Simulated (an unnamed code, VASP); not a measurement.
**V in two plane-wave programs**

One calculation is typed for both programs; each brings its own data sets and cutoff. How far apart do they land?

Main program and level: unnamed code; plane waves, with VASP 6.6.1 beside it; single point at LDA.

## Step 1: Set-up

Symmetry: Im-3m, No. 229, cubic system. The conventional cell has a = 3.029 Å, b = 3.029 Å, c = 3.029 Å, α = 90.00°, β = 90.00°, γ = 90.00°. Nearest to V lie 8 V at 2.62 Å.

Coordinates:

```cif
data_structure
_symmetry_space_group_name_H-M 'P 1'
_symmetry_Int_Tables_number 1
_cell_length_a 2.6229
_cell_length_b 2.6229
_cell_length_c 2.6229
_cell_angle_alpha 109.471
_cell_angle_beta 109.471
_cell_angle_gamma 109.471
_cell_volume 13.89
loop_
_atom_site_label
_atom_site_type_symbol
_atom_site_fract_x
_atom_site_fract_y
_atom_site_fract_z
_atom_site_occupancy
V1 V 0.00000 0.00000 0.00000 1
```

## Step 2: VASP: single point, LDA

A single point gives forces, pressure and levels at one fixed geometry, so differences don't come from the geometry; what else differs is listed under the comparison.

Lines of VASP's logs that name or quote its potential files are left out.

File INCAR:

```
SYSTEM = V
PREC = Accurate
ENCUT = 400
EDIFF = 1E-06
NELM = 100
ISMEAR = -1
SIGMA = 0.05
LREAL = .FALSE.
ALGO = Normal
GGA = CA
NBANDS = 9
ISPIN = 2
MAGMOM = 2
LMAXMIX = 4
LORBIT = 11
LWAVE = .FALSE.
LCHARG = .FALSE.
KPAR = 2
ISIF = 2
```

File POSCAR:

```
V
1.0
   -1.5143500000      1.5143500000      1.5143500000
    1.5143500000     -1.5143500000      1.5143500000
    1.5143500000      1.5143500000     -1.5143500000
V
1
Direct
    0.0000000000      0.0000000000      0.0000000000
```

File KPOINTS:

```
Automatic mesh
0
Gamma
12 12 12
0 0 0
```

The projector-augmented-wave data sets are V (PBE family, release 64).

Launch:

```console
mpirun -np 2 vasp_std
```

Numbers of over 12 decimals in the logs are rounded to 6 here.

Output:

```text
[banner, memory and clock lines left out]
running    2 mpi-ranks, on    1 nodes
 distrk:  each k-point on    1 cores,    2 groups
 distr:  one band on    1 cores,    1 groups

 POSCAR found type information on POSCAR V
 POSCAR found :  1 types and       1 ions
|                                                                             |
|               ----> ADVICE to this user running VASP <----                  |
|                                                                             |
|     You enforced a specific xc type in the INCAR file but a different       |
|     [... a line on the potential file left out ...]
|     I HOPE YOU KNOW WHAT YOU ARE DOING!                                     |
|                                                                             |

 LDA part: xc-table for (Slater(with rela. corr.)+CA(PZ))
 , standard interpolation
 POSCAR, INCAR and KPOINTS ok, starting setup
 FFT: planning ... GRIDC
 FFT: planning ... GRID_SOFT
 FFT: planning ... GRID
 WAVECAR not read
 entering main loop
       N       E                     dE             d eps       ncg     rms          rms(c)
DAV:   1    -0.924425365431E+00   -0.92443E+00   -0.18186E+03  2728   0.457E+02
DAV:   2    -0.108626783975E+02   -0.99383E+01   -0.91930E+01  2677   0.587E+01
DAV:   3    -0.110133364318E+02   -0.15066E+00   -0.14936E+00  2808   0.964E+00
DAV:   4    -0.110140390353E+02   -0.70260E-03   -0.70254E-03  2884   0.607E-01
DAV:   5    -0.110140442943E+02   -0.52590E-05   -0.52584E-05  2816   0.473E-02    0.128E+01
DAV:   6    -0.993590042946E+01    0.10781E+01   -0.45086E+00  2784   0.287E+01    0.229E+00
DAV:   7    -0.987817763184E+01    0.57723E-01   -0.24608E-01  3344   0.542E+00    0.173E+00
DAV:   8    -0.987271518508E+01    0.54624E-02   -0.93054E-03  2874   0.967E-01    0.867E-01
DAV:   9    -0.986820270470E+01    0.45125E-02   -0.17538E-03  2713   0.479E-01    0.190E-01
DAV:  10    -0.986808379007E+01    0.11891E-03   -0.64569E-04  3177   0.157E-01    0.339E-02
DAV:  11    -0.986810784234E+01   -0.24052E-04   -0.24709E-05  3001   0.387E-02    0.222E-02
DAV:  12    -0.986811402073E+01   -0.61784E-05   -0.24963E-06  2647   0.168E-02    0.806E-03
DAV:  13    -0.986811410893E+01   -0.88197E-07   -0.44871E-07  1310   0.750E-03
   1 F= -.98681141E+01 E0= -.98585926E+01  d E =-.190430E-01  mag=     0.0019
```

From OUTCAR (step 2):

```text
ion  position               nearest neighbor table
   1  0.000  0.000  0.000-

  LATTYP: Found a body centered cubic cell.
 ALAT       =     3.0287000000

 Subroutine GETGRP returns: Found 48 space group operations
 (whereof 48 operations were pure point group operations)

The static configuration has the point symmetry O_h .

 Found     72 irreducible k-points:

   k-points           NKPTS =     72   k-points in BZ     NKDIM =     72   number of bands    NBANDS=      9

   dimension x,y,z NGX =    18 NGY =   18 NGZ =   18
   dimension x,y,z NGXF=    36 NGYF=   36 NGZF=   36

   ENCUT  =  400.0 eV  29.40 Ry    5.42 a.u.   4.28  4.28  4.28*2*pi/ulx,y,z

   NELECT =       5.0000    total number of electrons

 k-points in reciprocal lattice and weights: Automatic mesh
   0.00000000  0.00000000  0.00000000       0.001
   0.08333333  0.00000000  0.00000000       0.007
   0.16666667  0.00000000  0.00000000       0.007
   0.25000000  0.00000000  0.00000000       0.007
   0.33333333  0.00000000  0.00000000       0.007
   0.41666667  0.00000000  0.00000000       0.007
   0.50000000  0.00000000  0.00000000       0.003
   0.08333333  0.08333333  0.00000000       0.014
   0.16666667  0.08333333 -0.00000000       0.028
[...]
0.50000000  0.50000000  0.41666667       0.007
   0.50000000  0.50000000  0.50000000       0.001

 average (electrostatic) potential at core
       1 -39.2243

 E-fermi :   5.5505

 spin component 1
 k-point     1 :       0.0000    0.0000    0.0000
  band No.  band energies     occupation
      1      -0.8580      1.00000
      2       5.9237      0.00057
      3       5.9237      0.00057
      4       5.9237      0.00057
      5       7.8249      0.00000
      6       7.8249      0.00000
    ...

 k-point     2 :       0.0833    0.0000    0.0000
  band No.  band energies     occupation
      1      -0.5872      1.00000
      2       5.8128      0.00524
      3       5.8988      0.00094
      4       6.1160      0.00001
      5       7.7050      0.00000
      6       7.8333      0.00000
    ...

 k-point     3 :       0.1667    0.0000    0.0000
  band No.  band energies     occupation
      1       0.1745      1.00000
      2       5.5209      0.64376
      3       5.7604      0.01480
      4       6.6648      0.00000
      5       7.5181      0.00000
      6       7.8656      0.00000
      7      23.9717      0.00000
    ...

 k-point     4 :       0.2500    0.0000    0.0000
  band No.  band energies     occupation
      1       1.2373      1.00000
      2       5.1454      0.99970
      3       5.5363      0.57063
      4       7.4821      0.00000
      5       7.5221      0.00000
      6       7.9329      0.00000
      7      21.4144      0.00000
      8      24.2586      0.00000
    ...

 k-point     5 :       0.3333    0.0000    0.0000
  band No.  band energies     occupation
      1       2.1464      1.00000
      2       4.7931      1.00000
      3       5.7034      0.04491
      4       7.6800      0.00000
      5       8.0292      0.00000
      6       8.4031      0.00000
      7      18.6743      0.00000
    ...

 k-point     6 :       0.4167    0.0000    0.0000
  band No.  band energies     occupation
      1       2.4716      1.00000
      2       4.5481      1.00000
      3       6.5822      0.00000
      4       7.8203      0.00000
      5       8.1201      0.00000
      6       9.1697      0.00000
      7      16.3547      0.00000
    ...

  Total       -1.6749267     -1.6749267     -1.6749267     -0.0000000     -0.0000000      0.0000000
  in kB     -193.1824242   -193.1824242   -193.1824242     -0.0000000     -0.0000000      0.0000000
  external PRESSURE =    -193.1824242 kB  Pullay stress =       0.0000000 kB

  energy-cutoff  :      400.00
  volume of cell :       13.89
      direct lattice vectors                 reciprocal lattice vectors
    -1.514350000  1.514350000  1.514350000     0.000000000  0.330174662  0.330174662
     1.514350000 -1.514350000  1.514350000     0.330174662  0.000000000  0.330174662
     1.514350000  1.514350000 -1.514350000     0.330174662  0.330174662  0.000000000

 POSITION                                       TOTAL-FORCE (eV/Angst)
 -----------------------------------------------------------------------------------
      0.00000      0.00000      0.00000         0.000000     -0.000000      0.000000
 -----------------------------------------------------------------------------------
    total drift:                                0.000000     -0.000000      0.000000

  FREE ENERGIE OF THE ION-ELECTRON SYSTEM (eV)
  ---------------------------------------------------
  free  energy   TOTEN  =        -9.8681141089 eV

  energy  without entropy=       -9.8490710626  energy(sigma->0) =       -9.85859259

 total charge
# of ion       s       p       d       tot
------------------------------------------
    1        0.561   0.613   3.522   4.696

 magnetization (x)
# of ion       s       p       d       tot
------------------------------------------
    1        0.000   0.000   0.002   0.002

[... 6 further parts left out ...]
```

The data set V keeps the semicore shell frozen, which is cheaper and a little less accurate.

## Step 3: unnamed code: single point, LDA

The unnamed code runs on its default PAW (the set named soft_2) files.

The same cell, functional (in two slightly different forms), mesh and smearing now go to the unnamed code, which takes its cutoff from its data sets.

File input.yaml:

```yaml
crystal:
  lattice:
    - [-1.51435, 1.51435, 1.51435]
    - [1.51435, -1.51435, 1.51435]
    - [1.51435, 1.51435, -1.51435]
  atoms:
    - { symbol: V, position: [0.0, 0.0, 0.0], spin: 2.0 }
hamiltonian:
  xc: lda
  pseudopotentials: { kind: paw }
magnetization:
  spin_polarized: true
kpoints:
  mp_grid: { grid: [12, 12, 12] }
scf:
  occupations: { method: fermi_dirac, width: 0.05 }
  n_extra_bands: 7
output:
  forces: true
  stress: true
  eigenvalues: true
```

Launch:

```console
dft run input.yaml --threads 2 --pin off --max-ram 4608MiB --backend cpu --events-out ev --progress --plain --runs-dir out
```

Output:

```text
scf.n_extra_bands = 7 over 7 filled bands (N_el = 13.0): the run solves 14 bands
Engine: dft, aarch64-unknown-linux-gnu
Pseudopotentials: kind: paw
Pseudopotential: V, paw, valence charge 13, recommended cutoff 420 eV (normal), V.paw
Functional definition: SPW92
  exchange = slater_x
  correlation = pw_c
Crystal: 1 atoms, lattice volume = 13.891 Å³
Basis set: ecut = 420 eV, 249 PW (Γ)
Bands: 14, of which v1, the nominal top of the filled ones, is band 7 counted from 1 (6 counted from 0)
Symmetry: 48 space group operations
Space group: Im-3m (ITA 229), of the structure as read, at distance tolerance 2.4e-5 Å
Magnetic group: BNS 229.140 (UNI 1642), of the structure as read, at distance tolerance 2.4e-5 Å
k-points: 72 of 1728
Non-local potential: V, projectors of the file, l = 0: 3, l = 1: 2, l = 2: 3, l = 3: 1
PAW form: soft (Blöchl's): semilocal exchange-correlation on the pseudo side does not see the compensation charge
PAW frozen core: V, regenerated for the run's functional, and the local potential with it (the file was generated under x = pbe(κ = 0.804, μ = 0.219515), c = pbe(β = 0.066725))
PAW one-centre angular grid: V, 590 points (default); XC on 64 Gauss nodes
Initial density: superposition of atomic densities (chi_scale 0.1, normalization cell)
Starting moments: Σ|m| = 2 μB on 1 of 1 site
Initial wavefunctions: pseudopotential atomic-orbital guess
Functional: x = slater, c = lda
SCF iter   1: F=—  HF=-2861.683290 eV  |F-HF|=—  |Δ(HF+E_count)|=         —  Δρ=1.89e-1 (↑1.89e-1 ↓8.40e-2)  dr2=1.92e0  dr2_m=2.23e0  M=0.303 μB ∫|m|=0.303 μB  β_m=0.30  ethr=3.10e-3  ⟨swp⟩=4.4  Hψ=9051  notcnv=0
Mixer restart at iter 1: flushing history
preconditioner: auto → none  [metal: Δε(μ)=0.039 eV  Ē_g=12.253 eV  σ=0.050 eV  W_gap=0.19  n_scr=0 (ndim 8)  ℏωp=22.3 eV  f_vac=0.000  D(μ)=1.36/eV (n_scr^D=18)]
SCF iter   2: F=—  HF=-2860.285327 eV  |F-HF|=—  |Δ(HF+E_count)|=    1.40e0  Δρ=9.55e-2 (↑9.55e-2 ↓8.24e-2)  dr2=6.54e-2  dr2_m=9.94e-1  M=0.342 μB ∫|m|=0.342 μB  β_m=0.44  ethr=3.10e-3  ⟨swp⟩=3.0  Hψ=4922  notcnv=0  defer=245
SCF iter   3: F=—  HF=-2860.281008 eV  |F-HF|=—  |Δ(HF+E_count)|=   4.32e-3  Δρ=3.82e-2 (↑3.61e-2 ↓3.82e-2)  dr2=1.34e-3  dr2_m=1.75e-1  M=0.298 μB ∫|m|=0.298 μB  β_m=0.58  ethr=5.03e-4  ⟨swp⟩=2.0  Hψ=2886  notcnv=0  defer=245
SCF iter   4: F=—  HF=-2860.372279 eV  |F-HF|=—  |Δ(HF+E_count)|=   9.13e-2  Δρ=8.01e-3 (↑6.29e-3 ↓8.01e-3)  dr2=3.24e-3  dr2_m=5.77e-3  M=0.151 μB ∫|m|=0.151 μB  β_m=0.79  ethr=1.03e-5  ⟨swp⟩=2.0  Hψ=3774  notcnv=0  defer=245
SCF iter   5: F=—  HF=-2860.374427 eV  |F-HF|=—  |Δ(HF+E_count)|=   2.15e-3  Δρ=2.66e-3 (↑1.34e-3 ↓2.66e-3)  dr2=1.74e-3  dr2_m=1.32e-4  M=0.010 μB ∫|m|=0.010 μB  β_m=0.87  ethr=1.03e-5  ⟨swp⟩=2.2  Hψ=3706  notcnv=0  defer=245
SCF iter   6: F=—  HF=-2860.377036 eV  |F-HF|=—  |Δ(HF+E_count)|=   2.61e-3  Δρ=1.26e-3 (↑1.26e-3 ↓6.21e-4)  dr2=3.43e-4  dr2_m=3.81e-5  M=0.022 μB ∫|m|=0.022 μB  β_m=0.94  ethr=1.03e-5  ⟨swp⟩=2.4  Hψ=2777  notcnv=0  defer=244
SCF iter   7: F=—  HF=-2860.377167 eV  |F-HF|=—  |Δ(HF+E_count)|=   1.30e-4  Δρ=6.55e-4 (↑6.55e-4 ↓5.74e-4)  dr2=1.32e-6  dr2_m=4.79e-5  M=0.013 μB ∫|m|=0.013 μB  β_m=0.91  ethr=2.64e-6  ⟨swp⟩=2.4  Hψ=2662  notcnv=0  defer=244
SCF iter   8: F=—  HF=-2860.377167 eV  |F-HF|=—  |Δ(HF+E_count)|=   4.09e-7  Δρ=2.30e-4 (↑2.30e-4 ↓1.47e-4)  dr2=1.32e-6  dr2_m=4.40e-6  M=0.004 μB ∫|m|=0.004 μB  β_m=0.96  ethr=1.01e-8  ⟨swp⟩=2.7  Hψ=3021  notcnv=0  defer=244
SCF iter   9: F=—  HF=-2860.377167 eV  |F-HF|=—  |Δ(HF+E_count)|=   1.89e-7  Δρ=4.73e-5 (↑4.73e-5 ↓1.82e-5)  dr2=2.04e-7  dr2_m=1.13e-7  M=0.001 μB ∫|m|=0.001 μB  β_m=0.98  ethr=1.01e-8  ⟨swp⟩=1.6  Hψ=2298  notcnv=0  defer=244
SCF iter  10: F=—  HF=-2860.377167 eV  |F-HF|=—  |Δ(HF+E_count)|=   3.58e-8  Δρ=5.56e-6 (↑5.56e-6 ↓2.27e-6)  dr2=2.32e-9  dr2_m=1.71e-9  M=0.000 μB ∫|m|=0.000 μB  β_m=0.99  ethr=1.57e-9  ⟨swp⟩=2.1  Hψ=2501  notcnv=0  defer=244
SCF iter  11: F=—  HF=-2860.377167 eV  |F-HF|=—  |Δ(HF+E_count)|=  1.10e-10  Δρ=9.50e-8 (↑5.82e-8 ↓9.50e-8)  dr2=5.33e-13  dr2_m=6.12e-13  M=-0.000 μB ∫|m|=0.000 μB  β_m=0.99  ethr=1.79e-11  ⟨swp⟩=2.3  Hψ=2633  notcnv=0  defer=244
SCF iter  12: F=-2860.377167 eV  HF=-2860.377167 eV  |F-HF|=0.00e0  |Δ(HF+E_count)|=  9.09e-13  Δρ=1.84e-8 (↑1.84e-8 ↓1.35e-8)  dr2=1.03e-14  dr2_m=3.07e-14  M=-0.000 μB ∫|m|=0.000 μB  ethr=1.00e-12  ⟨swp⟩=4.7  Hψ=6963  notcnv=0
SCF 1 converged in 12 iterations: F = -2860.377167 eV  dr2 = 1.03e-14
  greatest PAW one-centre occupation: 1.000 electrons in one spin orbital (limit 2), on the V atom at site 0 (counted from 0), in its partial waves of l = 0
WARN: the starting moments were not kept: the SCF closed with an absolute magnetisation of 1.3e-6 μB, where they sum to 2 μB in size (1 site). That is at most 0.1 of that sum. Measured as dr2_m measures the in/out step, that magnetisation stands 8.2e-13 eV from none, at or under the dr2_threshold of 1.0e-7 eV: it is no larger than a step whose dr2_m would equal this threshold. The system may hold no moment; this SCF  [...]
SCF converged after 12 iterations
Magnetization: -0.0000 μB (6.5000 up, 6.5000 down)
Absolute magnetization: 0.0000 μB (∫|ρ↑−ρ↓|, with the PAW one-centre terms)
Spin contamination: 0.0000 ħ² per cell (⟨S²⟩ above its minimum at these occupations)
Per-site moments (μB) at R_I (Å): [(-1.0180658410126103e-6, 1.081959)]
Free energy (F): -2860.377167 eV
Harris-Foulkes:  -2860.377167 eV  (|F-HF|=0.00e0)
Internal energy: -2860.358556 eV  (E = F + TS)
E sigma→0 (E₀):  -2860.367862 eV
Entropy (-TS):   -0.018611 eV (-18.611 meV/atom)
Fermi energy:    15.607359 eV
--- Per-component energies (eV) ---
  E_band       = -153.448202
  E_kinetic    = 335.279119
  E_local      = -920.176632  (includes V_loc(G=0)·N_el)
  E_nonlocal   = -40.918574
  E_hartree    = 417.508402
  E_xc         = -129.012760
  E_vxc        = -164.456957  (∫ρ·V_xc dr)
  E_paw        = -1061.334697  (= ΣΔE_a)
  E_vpaw       = -198.192198  (= ΣTr[D̂ρ^β])
  E_aug_tail   = 0.000240  (compensation charges beyond the density's cutoff)
  E_ewald      = -1462.049804
  E_core_change = 0.346150  (= ΣΔE_core)
  E_smearing   = -0.018611  (= −TS)
  E_closure    = 0.000000  (closes the sum)
  Σ components = -2860.377167   (vs F -2860.377167, Δ=0.00e0)
--- Forces (eV/Å), atoms counted from 1 ---
  atom   1  V      0.00000000     0.00000000    -0.00000000
  max |Σ_I F_I| component: 9.04e-32 eV/Å
--- Stress (GPa, compression-positive) ---
      -17.778060       0.000000       0.000000
       -0.000000     -17.778060      -0.000000
        0.000000      -0.000000     -17.778060
  P = ⅓ Tr σ = -17.7781 GPa (-177.781 kbar)
--- Band table (eV; the first three rows and the last of 144) ---
  k-point 0 ↑: bands = [... 3 lower, -21.1564, 9.1538, 16.0004, 16.0004, 16.0004, 17.9203, 17.9203, 35.9892, ... 3 higher]
  k-point 1 ↑: bands = [... 3 lower, -21.1568, 9.4252, 15.8879, 15.9742, 16.1934, 17.7976, 17.9280, 35.4264, ... 3 higher]
  k-point 2 ↑: bands = [... 3 lower, -21.1578, 10.1878, 15.5924, 15.8305, 16.7452, 17.6075, 17.9600, 33.8060, ... 3 higher]
  k-point 71 ↓: bands = [... 3 lower, -21.7327, 12.7404, 12.7404, 19.2101, 19.2101, 19.2101, 25.5418, 25.5418, ... 3 higher]
```

The job ended after 1.7 s (2 threads of Arm Neoverse V2, shared host; peak memory 0.28 GiB).

The run ends at a pressure of -17.78 GPa.

## Step 4: Comparison

Known differences besides the potentials themselves: the two LDA forms differ slightly; the data sets hold 13 valence electrons in the unnamed code (default PAW (the set named soft_2) files) and 5 in VASP; the cutoff is 420 eV in the unnamed code and 400 eV in VASP; the unnamed code makes its cores anew for this functional, VASP keeps those of its PBE data sets; VASP's log shows a relativistic correction to its local exchange, the unnamed code's none. Total energies have different zeros and are not compared.

Compared:

```csv
quantity,unnamed code,VASP,difference
pressure (GPa),-17.78,-19.32,+1.54
pressure without the unnamed code's Pulay correction (GPa),-17.85,-19.32,+1.47
```

The unnamed code's pressure holds a Pulay correction of 0.07 GPa; VASP's holds none.

## Step 5: What the set-up changes

Further runs change the set-up of one program: the unnamed code's method, potentials or start, or VASP's data sets, cutoff or form of LDA. The table gives the unnamed code less VASP for each quantity, since a change that brings one quantity closer may part another.

```csv
run,pressure (GPa),pressure without the unnamed code's Pulay correction (GPa)
as above,1.5,1.5
cores kept as stored,1.6,1.5
The unnamed code's larger PAW set (cutoff 930 eV),1.6,
norm-conserving potentials (cutoff 1143 eV),1.6,
```

Wall times of the further runs, in the table's order: the unnamed code 1.2 s, the unnamed code 2.3 s and the unnamed code 4.3 s, on 2 threads of Arm Neoverse V2, shared host.

## Step 6: Results

| Property | Result |
| --- | --- |
| difference in pressure (single point, LDA) | 1.5 GPa |

In words: The difference in pressure is 1.5 GPa (single point, LDA), beyond the 1 GPa picked in this series as the mark of a large difference. For single point, LDA, no further run moves any of the tabulated differences by more than a quarter of its size. Such differences can come from data sets, numerical settings and the points named under the comparisons, not from the functional's error against experiment.

[Lines on the potential files, build, host, timing and source positions are cut from VASP's logs without a mark.]

[Logs are printed without paths, hosts, clocks, repeated set-up lines and the standing remarks that a program may print on its own settings, such as how far it seeks lower states.]

[Hosts, paths, dates, database ids (printed as entryN), source tags and the programs' standing remarks are cut or masked in the printed files.]
